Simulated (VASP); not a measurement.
# Si (Fd-3m) in VASP: settings compared

The runs below take Si through relaxation of cell and atoms, single point, with LDA, PBE, PBE0, HSE06.

Program: VASP 6.6.1. These are calculated values, not measurements. Logs are shortened: lines on timing, memory, paths and dates and some standing lists are left out, and cuts for length are marked.

## Step 1: The cell of the first run

The structure is cubic, space group Fd-3m (No. 227). Conventional cell: a = 5.444 Å, b = 5.444 Å, c = 5.444 Å, α = 90.00°, β = 90.00°, γ = 90.00°. Within 3.1 Å of Si (site symmetry -43m) lie 4 Si at 2.36 Å.

## Step 2: Relaxation of cell and atoms, LDA

Input file INCAR:

```
SYSTEM = Si
ALGO = Normal
EDIFF = 1E-6
EDIFFG = -0.005
ENCUT = 600
GGA = CA
IBRION = 2
ISIF = 3
ISMEAR = -1
LASPH = .True.
LCHARG = .False.
LREAL = .False.
LWAVE = .False.
NELM = 80
NSW = 80
PREC = Accurate
SIGMA = 0.05
```

Input file KPOINTS:

```
k-points
0
Gamma
  8 8 8
  0 0 0
```

Input file POSCAR:

```
Si
1.0
    0.0000000000      2.7218511865      2.7218511865
    2.7218511865      0.0000000000      2.7218511865
    2.7218511865      2.7218511865      0.0000000000
Si
2
Direct
    0.5000000000      0.5000000000      0.5000000000
    0.7500000000      0.7500000000      0.7500000000
```

Potentials or basis: VASP PAW LDA potentials, release 64 (Si).

Run with:

```sh
$ cat potpaw_LDA.64/Si/POTCAR > POTCAR
$ mpirun -np 1 vasp_std > vasp.out
```

OUTCAR:

```text
SYSTEM = Si
   EDIFF = 1E-6
   EDIFFG = -0.005
   ENCUT = 600
   GGA = CA
   IBRION = 2
   ISIF = 3
   ISMEAR = -1
   LASPH = .True.
   LREAL = .False.
   NELM = 80
   NSW = 80
   PREC = Accurate

 ion  position               nearest neighbor table
   1  0.500  0.500  0.500-   2 2.36   2 2.36   2 2.36   2 2.36
   2  0.750  0.750  0.750-   1 2.36   1 2.36   1 2.36   1 2.36

  LATTYP: Found a face centered cubic cell.
 ALAT       =     5.4437023730

  Lattice vectors:

 A1 = (   0.0000000000,   2.7218511865,   2.7218511865)
 A2 = (   2.7218511865,   0.0000000000,   2.7218511865)
 A3 = (   2.7218511865,   2.7218511865,   0.0000000000)

Analysis of symmetry for initial positions (statically):
=====================================================================
 Subroutine PRICEL returns:
 Original cell was already a primitive cell.

 Routine SETGRP: Setting up the symmetry group for a
 face centered cubic supercell.

 Subroutine GETGRP returns: Found 48 space group operations
 (whereof 24 operations were pure point group operations)
 out of a pool of 48 trial point group operations.

The static configuration has the point symmetry T_d .
 The point group associated with its full space group is O_h .

Analysis of symmetry for dynamics (positions and initial velocities):
=====================================================================
 Subroutine PRICEL returns:
 Original cell was already a primitive cell.

 Routine SETGRP: Setting up the symmetry group for a
 face centered cubic supercell.

 Subroutine GETGRP returns: Found 48 space group operations
 (whereof 24 operations were pure point group operations)
 out of a pool of 48 trial point group operations.

The dynamic configuration has the point symmetry T_d .
 The point group associated with its full space group is O_h .

 Subroutine INISYM returns: Found 48 space group operations
 (whereof 24 operations are pure point group operations),
 and found     1 'primitive' translations

----------------------------------------------------------------------------------------

                                     Primitive cell

  volume of cell :      40.3295

  direct lattice vectors                    reciprocal lattice vectors
     0.000000000  2.721851186  2.721851186    -0.183698507  0.183698507  0.183698507
     2.721851186  0.000000000  2.721851186     0.183698507 -0.183698507  0.183698507
     2.721851186  2.721851186  0.000000000     0.183698507  0.183698507 -0.183698507

  length of vectors
     3.849278863  3.849278863  3.849278863     0.318175148  0.318175148  0.318175148

  position of ions in fractional coordinates (direct lattice)
     0.500000000  0.500000000  0.500000000
     0.750000000  0.750000000  0.750000000

  ion indices of the primitive-cell ions
   primitive index   ion index
                 1           1
                 2           2

----------------------------------------------------------------------------------------

 KPOINTS: k-points

Automatic generation of k-mesh.
 Grid dimensions read from file:
 generate k-points for:    8    8    8

 Generating k-lattice:

  Cartesian coordinates                     Fractional coordinates (reciprocal lattice)
    -0.022962313  0.022962313  0.022962313     0.125000000  0.000000000  0.000000000
     0.022962313 -0.022962313  0.022962313     0.000000000  0.125000000  0.000000000
     0.022962313  0.022962313 -0.022962313     0.000000000  0.000000000  0.125000000

  Length of vectors
     0.039771893  0.039771893  0.039771893

  Shift w.r.t. Gamma in fractional coordinates (k-lattice)
     0.000000000  0.000000000  0.000000000

 Subroutine IBZKPT returns following result:
 ===========================================

 Found     29 irreducible k-points:

 Following reciprocal coordinates:
            Coordinates               Weight
  0.000000  0.000000  0.000000      1.000000
  0.125000  0.000000  0.000000      8.000000
  0.250000  0.000000  0.000000      8.000000
  0.375000  0.000000  0.000000      8.000000
  0.500000  0.000000  0.000000      4.000000
  0.125000  0.125000  0.000000      6.000000
[... 16 lines left out ...]
  0.500000  0.250000  0.125000     48.000000
 -0.375000  0.250000  0.125000     24.000000
 [... further k-points ...]
   k-points           NKPTS =     29   k-points in BZ     NKDIM =     29   number of bands    NBANDS=      8
   number of dos      NEDOS =    301   number of ions     NIONS =      2
   total plane-waves  NPLWV =  32768
   dimension x,y,z NGX =    32 NGY =   32 NGZ =   32
   dimension x,y,z NGXF=    64 NGYF=   64 NGZF=   64
   ions per type =               2
   NGX,Y,Z   is equivalent  to a cutoff of  13.82, 13.82, 13.82 a.u.
   NGXF,Y,Z  is equivalent  to a cutoff of  27.64, 27.64, 27.64 a.u.
 SYSTEM =  Si
   PREC   = accura    normal or accurate (medium, high low for compatibility)
   ISTART =      0    job   : 0-new  1-cont  2-samecut
   ICHARG =      2    charge: 1-file 2-atom 10-const
   ISPIN  =      1    spin polarized calculation?
   LNONCOLLINEAR =      F non collinear calculations
   LSORBIT =      F    spin-orbit coupling
   LASPH  =      T    aspherical Exc in radial PAW
   ENCUT  =  600.0 eV  44.10 Ry    6.64 a.u.   7.69  7.69  7.69*2*pi/ulx,y,z
   NELM   =     80;   NELMIN=  2; NELMDL= -5     # of ELM steps
   EDIFF  = 0.1E-05   stopping-criterion for ELM
   LREAL  =      F    real-space projection
   EDIFFG = -.5E-02   stopping-criterion for IOM
   NSW    =     80    number of steps for IOM
   IBRION =      2    ionic relax: 0-MD 1-quasi-New 2-CG
   NFREE  =      1    steps in history (QN), initial steepest desc. (CG)
   ISIF   =      3    stress and relaxation
   ISYM   =      2    0-nonsym 1-usesym 2-fastsym
   POTIM  = 0.5000    time-step for ionic-motion
   TEBEG  =    0.0;   TEEND  =   0.0 temperature during run
   PSTRESS=    0.0 pullay stress
   NELECT =       8.0000    total number of electrons
   NUPDOWN=      -1.0000    fix difference up-down
   EMIN   =  10.00;   EMAX   =-10.00  energy-range for DOS
   EFERMI =   0.00;   METHOD = LEGACY
   ISMEAR =    -1;   SIGMA  =   0.05  broadening in eV -4-tet -1-fermi 0-gaus
   EFERMI_NEDOS =   21; number of points for ismear=-14 and -15
   IALGO  =     38    algorithm
   IMIX   =      4    mixing-type and parameters
     AMIX     =   0.40;   BMIX     =  1.00
     AMIX_MAG =   1.60;   BMIX_MAG =  1.00
  volume/ion in A,a.u.               =      20.16       136.08
  Fermi-wavevector in a.u.,A,eV,Ry     =   0.954766  1.804247 12.402783  0.911579
  Thomas-Fermi vector in A             =   2.083543
   LORBIT       =      0    0 simple, 1 ext, 2 COOP (PROOUT), +10 PAW based schemes
   GGA     = CA    functional components
   LHFCALC =     F    Hartree Fock is set to
   AEXX    =    0.0000 exact exchange contribution
   IVDW    =     0    specifies the selected vdW correction
   LEPSILON=     F    determine dielectric tensor
   LRPA    =     F    only Hartree local field effects (RPA)
 conjugate gradient relaxation of ions
 non-spin polarized calculation
  energy-cutoff  :      600.00
  volume of cell :       40.33
 maximum number of plane-waves:      1365
   NGX = 15   NGY = 15   NGZ = 15

--------------------------------------- Ionic step        1  -------------------------------------------

 number of electron       8.0000000 magnetization

 Free energy of the ion-electron system (eV)
  ---------------------------------------------------
  ext. energy  EPLUGINS =         0.00000000
  ---------------------------------------------------
  free energy    TOTEN  =       -11.90992342 eV

  energy without entropy =      -11.90986162  energy(sigma->0) =      -11.90989252

------------------------ aborting loop because EDIFF is reached ----------------------------------------

  FORCE on cell =-STRESS in cart. coord.  units (eV):
  Direction    XX          YY          ZZ          XY          YZ          ZX
  --------------------------------------------------------------------------------------
  -------------------------------------------------------------------------------------
  Total       -0.5212583     -0.5212583     -0.5212583     -0.0000000     -0.0000000      0.0000000
  in kB      -20.7081098    -20.7081098    -20.7081098     -0.0000000     -0.0000000      0.0000000
  external PRESSURE =     -20.7081098 kB  Pullay stress =       0.0000000 kB
[... 57 lines left out ...]
  energy  without entropy=      -11.9128276701  energy(sigma->0) =      -11.91287923

--------------------------------------- Ionic step        3  -------------------------------------------

 number of electron       7.9999999 magnetization

 Free energy of the ion-electron system (eV)
  ---------------------------------------------------
  ext. energy  EPLUGINS =         0.00000000
  ---------------------------------------------------
  free energy    TOTEN  =       -11.91582815 eV

  energy without entropy =      -11.91574482  energy(sigma->0) =      -11.91578648

 E-fermi :   6.1517     XC(G=0):  -9.6626

 val. band max:        5.9278923119   @ k =   0.0000   0.0000   0.0000
 cond. band min:       6.4184322987   @ k =   0.3750   0.3750   0.0000
 fundamental gap:      0.4905399868
 Fermi energy:         6.1516796703

 k-point     1 :       0.0000    0.0000    0.0000
  band No.  band energies     occupation
      1      -6.1344      2.00000
      2       5.9279      1.97749
      3       5.9279      1.97749
      4       5.9279      1.97749
      5       8.4578      0.00000
      6       8.4578      0.00000
      7       8.4578      0.00000
      8       9.3124      0.00000
[... 243 lines left out ...]
 k-point    24 :      -0.3750    0.2500    0.1250
  band No.  band energies     occupation
      1      -3.2129      2.00000
      2      -0.9265      2.00000
      3       2.4141      2.00000
      4       3.7276      2.00000
      5       8.9467      0.00000
      6       8.9680      0.00000
      7      11.8183      0.00000
      8      12.9946      0.00000

 [... further k-points ...]
[... 5 lines left out ...]
  --------------------------------------------------------------------------------------
  -------------------------------------------------------------------------------------
  Total       -0.0006134     -0.0006134     -0.0006134     -0.0000000      0.0000000     -0.0000000
  in kB       -0.0249210     -0.0249210     -0.0249210     -0.0000000      0.0000000     -0.0000000
  external PRESSURE =      -0.0249210 kB  Pullay stress =       0.0000000 kB
[... 17 lines left out ...]
  FREE ENERGIE OF THE ION-ELECTRON SYSTEM (eV)
  ---------------------------------------------------
  free  energy   TOTEN  =       -11.9158281478 eV

  energy  without entropy=      -11.9157448164  energy(sigma->0) =      -11.91578648

 reached required accuracy - stopping structural energy minimisation
```

It took 8.2 s on 1 thread of Intel Xeon 6975P-C (Granite Rapids), shared host; peak memory 0.14 GiB.

What came out:

```yaml
Free_energy: -11.9158 eV
Relaxed_volume: 19.72 Å³/atom
Relaxed_cell: a = 3.821 Å, b = 3.821 Å, c = 3.821 Å, α = 60.00°, β = 60.00°, γ = 60.00°
Space_group_after_relaxing_to_0.05_Å: Fd-3m (No. 227)
Energy_gained_by_relaxing: 3.0 meV/atom
Ionic_steps: 3
Pressure_after_relaxing: 0.0 GPa
Band_gap_on_the_k_mesh: 0.49 eV, indirect (least direct gap 2.53 eV)
```

The path:
```tsv
step	energy change (eV)	largest force (eV/Å)	pressure (GPa)	volume (Å³)
1	0.0000	0.0000	-2.07	40.33
2	-0.0030	0.0000	1.55	38.83
3	-0.0059	0.0000	0.00	39.44
```

Final structure:
```yaml
crystal:
  lattice:
    - [0.00000, 2.70158, 2.70158]
    - [2.70158, 0.00000, 2.70158]
    - [2.70158, 2.70158, 0.00000]
  atoms:
    - { symbol: Si, position: [0.50000, 0.50000, 0.50000] }
    - { symbol: Si, position: [0.75000, 0.75000, 0.75000] }
```

Levels at points of the mesh, in eV from the valence-band top:
| k point | band 2 | band 3 | band 4 | band 5 | band 6 | band 7 |
| --- | --- | --- | --- | --- | --- | --- |
| (0.00, 0.00, 0.00) | 0.00 | 0.00 | 0.00 | 2.53 | 2.53 | 2.53 |
| (0.50, 0.00, 0.00) | -7.06 | -1.21 | -1.21 | 1.48 | 3.28 | 3.28 |
| (0.50, 0.50, 0.00) | -7.86 | -2.89 | -2.89 | 0.57 | 0.57 | 10.11 |

A k mesh can miss the band edges. LDA gaps usually lie below the measured ones, often by a third to a half.

## Step 3: Single point, PBE

Input file INCAR:

```
ALGO     = Normal         # electronic algorithm
EDIFF    = 1E-6           # SCF threshold, eV
ENCUT    = 520            # plane-wave cutoff, eV
GGA      = PE             # functional
ISIF     = 2              # what is computed and relaxed
ISMEAR   = 0              # smearing method
LASPH    = T              # aspherical terms in the spheres
LCHARG   = T              # write CHGCAR
LELF     = T              # ELF
LREAL    = F              # projectors in reciprocal space
LVHAR    = T            
LWAVE    = F              # write WAVECAR
NBANDS   = 11             # bands
NELM     = 60             # most SCF steps
PREC     = Accurate       # precision mode
SIGMA    = 0.01           # smearing width, eV
```

Input file KPOINTS:

```
k-points
0
Gamma
  6 6 6
```

POSCAR is that of step 2.

Potentials or basis: VASP PAW PBE potentials, release 64 (Si).

Run with:

```sh
$ cat potpaw_PBE.64/Si/POTCAR > POTCAR
$ mpirun -np 1 vasp_std > vasp.out
```

It took 9.1 s on 1 thread of Intel Xeon 6975P-C, shared host; peak memory 0.15 GiB.

It converged, with:

```
Free energy            : -10.8239 eV
Pressure               : 1.3 GPa
Band gap on the k mesh : 0.72 eV, indirect (least direct gap 2.56 eV)
```

Levels at points of the mesh, in eV from the valence-band top:
```tsv
k point	band 1	band 2	band 3	band 4	band 5	band 6	band 7	band 8	band 9
(0.00, 0.00, 0.00)	-11.91	0.00	0.00	0.00	2.56	2.56	2.56	3.29	7.71
(0.50, 0.00, 0.00)	-9.60	-6.93	-1.19	-1.19	1.51	3.34	3.34	7.72	10.53
(0.50, 0.50, 0.00)	-7.79	-7.79	-2.83	-2.83	0.72	0.72	10.05	10.05	10.95
```

A k mesh can miss the band edges.

## Step 4: Single point, PBE0

POSCAR is that of step 3.

Input file INCAR.step1:

```
  PREC = Accurate
  ENCUT = 520
  EDIFF = 1E-5
  ISMEAR = 0
  SIGMA = 0.01
  LREAL = F
  LASPH = T
  NELM = 100
  ALGO = Normal
  ISIF = 2
  LWAVE = T
  GGA = PE
  NBANDS = 11
```

Input file INCAR.step2:

```
  PREC = Accurate
  ENCUT = 520
  EDIFF = 1E-7
  ISMEAR = 0
  SIGMA = 0.01
  LREAL = F
  LASPH = T
  NELM = 100
  ALGO = Normal
  ISIF = 2
  LWAVE = F
  LCHARG = T
  GGA = PE
  LHFCALC = T
  AEXX = 0.25
  PRECFOCK = Normal
  LELF = T
  LVHAR = T
  ISTART = 1
  NBANDS = 11
```

Input file KPOINTS:

```
regular mesh
0
Gamma
  6 6 6
```

Run with:

```sh
$ cat potpaw_PBE.64/Si/POTCAR > POTCAR
$ cp INCAR.step1 INCAR
$ mpirun -np 1 vasp_std > vasp.out
$ cp INCAR.step2 INCAR
$ mpirun -np 1 vasp_std > vasp.out
```

It took 12 min on 1 thread of Intel Xeon 6975P-C, shared host; peak memory 0.18 GiB.

The run converged. Its results:

| Property | Result |
| --- | --- |
| Free energy | -13.5641 eV |
| Pressure | -0.7 GPa |
| Band gap on the k mesh | 1.98 eV, indirect (least direct gap 4.01 eV) |

Levels at points of the mesh, in eV from the valence-band top:
| k point | band 1 | band 2 | band 3 | band 4 | band 5 | band 6 | band 7 | band 8 |
| --- | --- | --- | --- | --- | --- | --- | --- | --- |
| (0.00, 0.00, 0.00) | -13.33 | 0.00 | 0.00 | 0.00 | 4.01 | 4.01 | 4.01 | 4.93 |
| (0.50, 0.00, 0.00) | -10.75 | -7.77 | -1.32 | -1.32 | 2.90 | 4.85 | 4.85 | 9.32 |
| (0.50, 0.50, 0.00) | -8.73 | -8.73 | -3.16 | -3.16 | 1.98 | 1.98 | 12.17 | 12.17 |

Caveat: the PAW data sets were made with another functional, which shifts forces and pressure a little. A k mesh can miss the band edges.

## Step 5: Single point, HSE06

POSCAR is that of step 4.

Input file INCAR.step1:

```
SYSTEM = Si
ALGO = Normal
EDIFF = 1E-5
ENCUT = 520
GGA = PE
ISIF = 2
ISMEAR = 0
LASPH = .TRUE.
LCHARG = .FALSE.
LREAL = .FALSE.
LWAVE = .TRUE.
NBANDS = 11
NELM = 60
PREC = Accurate
SIGMA = 0.01
```

Input file INCAR.step2:

```
SYSTEM = Si
ALGO = Normal
EDIFF = 1E-6
ENCUT = 520
GGA = PE
HFSCREEN = 0.2079
ISIF = 2
ISMEAR = 0
ISTART = 1
LASPH = .TRUE.
LCHARG = .FALSE.
LHFCALC = .TRUE.
LREAL = .FALSE.
LWAVE = .FALSE.
NBANDS = 11
NELM = 60
PREC = Accurate
PRECFOCK = Normal
SIGMA = 0.01
```

Input file KPOINTS:

```
k-points
0
G
  6 6 6
  0 0 0
```

Run with:

```sh
$ cat potpaw_PBE.64/Si/POTCAR > POTCAR
$ cp INCAR.step1 INCAR
$ mpirun -np 1 vasp_std > vasp.out
$ cp INCAR.step2 INCAR
$ mpirun -np 1 vasp_std > vasp.out
```

Run time: 11 min. Hardware: 1 thread of Intel Xeon 6975P-C, shared host; peak memory 0.27 GiB.

It converged, with:

| Property | Result |
| --- | --- |
| Free energy | -12.5327 eV |
| Pressure | -0.5 GPa |
| Band gap on the k mesh | 1.31 eV, indirect (least direct gap 3.32 eV) |

Levels at points of the mesh, in eV from the valence-band top:
```tsv
k point	band 2	band 3	band 4	band 5	band 6	band 7
(0.00, 0.00, 0.00)	0.00	0.00	0.00	3.32	3.32	3.32
(0.50, 0.00, 0.00)	-7.67	-1.30	-1.30	2.22	4.14	4.14
(0.50, 0.50, 0.00)	-8.64	-3.11	-3.11	1.31	1.31	11.43
```

Caveat: the PAW data sets were made with another functional, which shifts forces and pressure a little.

## Step 6: Single point, PBE0

This run uses another cell than the first one, of 20.57 Å³/atom, 1.020 times its volume.

Input file POSCAR:

```
Si
1.0
    0.0000000000      2.7398772164      2.7398772164
    2.7398772164      0.0000000000      2.7398772164
    2.7398772164      2.7398772164      0.0000000000
Si
2
Direct
    0.5000000000      0.5000000000      0.5000000000
    0.7500000000      0.7500000000      0.7500000000
```

Input file INCAR.step1:

```
SYSTEM = Si
ALGO = Normal ; EDIFF = 1E-5
ENCUT = 520 ; GGA = PE
ISIF = 2 ; ISMEAR = -1
LASPH = .True. ; LCHARG = .False.
LREAL = .False. ; LWAVE = .True.
NBANDS = 11 ; NELM = 60
PREC = Accurate ; SIGMA = 0.05
```

Input file INCAR.step2:

```
SYSTEM = Si
AEXX = 0.25 ; ALGO = Normal
EDIFF = 1E-6 ; ENCUT = 520
GGA = PE ; ISIF = 2
ISMEAR = -1 ; ISTART = 1
LASPH = .True. ; LCHARG = .False.
LHFCALC = .True. ; LREAL = .False.
LWAVE = .False. ; NBANDS = 11
NELM = 60 ; PREC = Accurate
PRECFOCK = Normal ; SIGMA = 0.05
```

Input file KPOINTS:

```
k-points
0
Gamma
  6 6 6
  0 0 0
```

Potentials or basis: VASP PAW PBE potentials, release 64 (Si).

Run with:

```sh
$ cat potpaw_PBE.64/Si/POTCAR > POTCAR
$ cp INCAR.step1 INCAR
$ mpirun -np 1 vasp_std > vasp.out
$ cp INCAR.step2 INCAR
$ mpirun -np 1 vasp_std > vasp.out
```

Run time: 8.7 min. Hardware: 1 thread of Intel Xeon Platinum 8375C at 2.90GHz (Ice Lake), shared host; peak memory 0.18 GiB.

The run converged. Its results:

```yaml
Free_energy: -13.5560 eV
Pressure: -2.5 GPa
Band_gap_on_the_k_mesh: 2.02 eV, indirect (least direct gap 4.00 eV)
```

Levels at points of the mesh, in eV from the valence-band top:
| k point | band 1 | band 2 | band 3 | band 4 | band 5 | band 6 | band 7 | band 8 | band 9 |
| --- | --- | --- | --- | --- | --- | --- | --- | --- | --- |
| (0.00, 0.00, 0.00) | -13.19 | 0.00 | 0.00 | 0.00 | 4.00 | 4.00 | 4.00 | 4.68 | 9.38 |
| (0.50, 0.00, 0.00) | -10.66 | -7.67 | -1.31 | -1.31 | 2.82 | 4.85 | 4.85 | 9.29 | 12.47 |
| (0.50, 0.50, 0.00) | -8.67 | -8.67 | -3.10 | -3.10 | 2.02 | 2.02 | 11.99 | 11.99 | 12.88 |

Caveat: the PAW data sets were made with another functional, which shifts forces and pressure a little.

## Step 7: Overview

| task | level | potentials or basis | cell | k mesh | cutoff (eV) | smearing | grid for exact exchange (PRECFOCK) | screening parameter | gap on the mesh (eV) | pressure (GPa) |
| --- | --- | --- | --- | --- | --- | --- | --- | --- | --- | --- |
| relaxation of cell and atoms | LDA | VASP PAW LDA potentials, release 64 (Si) | relaxed from a = 3.849 Å, angles 60.0°, 2 atoms | 8 × 8 × 8 | 600 | fermi-dirac 0.05 eV | - | - | 0.49 | 0.0 |
| single point | PBE | VASP PAW PBE potentials, release 64 (Si) | a = 3.849 Å, angles 60.0°, 2 atoms | 6 × 6 × 6 | 520 | gaussian 0.01 eV | - | - | 0.72 | 1.3 |
| single point | PBE0 | VASP PAW PBE potentials, release 64 (Si) | a = 3.849 Å, angles 60.0°, 2 atoms | 6 × 6 × 6 | 520 | gaussian 0.01 eV | Normal | - | 1.98 | -0.7 |
| single point | HSE06 | VASP PAW PBE potentials, release 64 (Si) | a = 3.849 Å, angles 60.0°, 2 atoms | 6 × 6 × 6 | 520 | gaussian 0.01 eV | Normal | 0.2079 1/Å | 1.31 | -0.5 |
| single point | PBE0 | VASP PAW PBE potentials, release 64 (Si) | a = 3.875 Å, angles 60.0°, 2 atoms | 6 × 6 × 6 | 520 | fermi-dirac 0.05 eV | Normal | - | 2.02 | -2.5 |

Alike in all rows: no spin polarisation.

Caveats: the PAW data sets were made with another functional, which shifts forces and pressure a little (some runs).

Absolute energies hang on the potentials; compare differences alone.
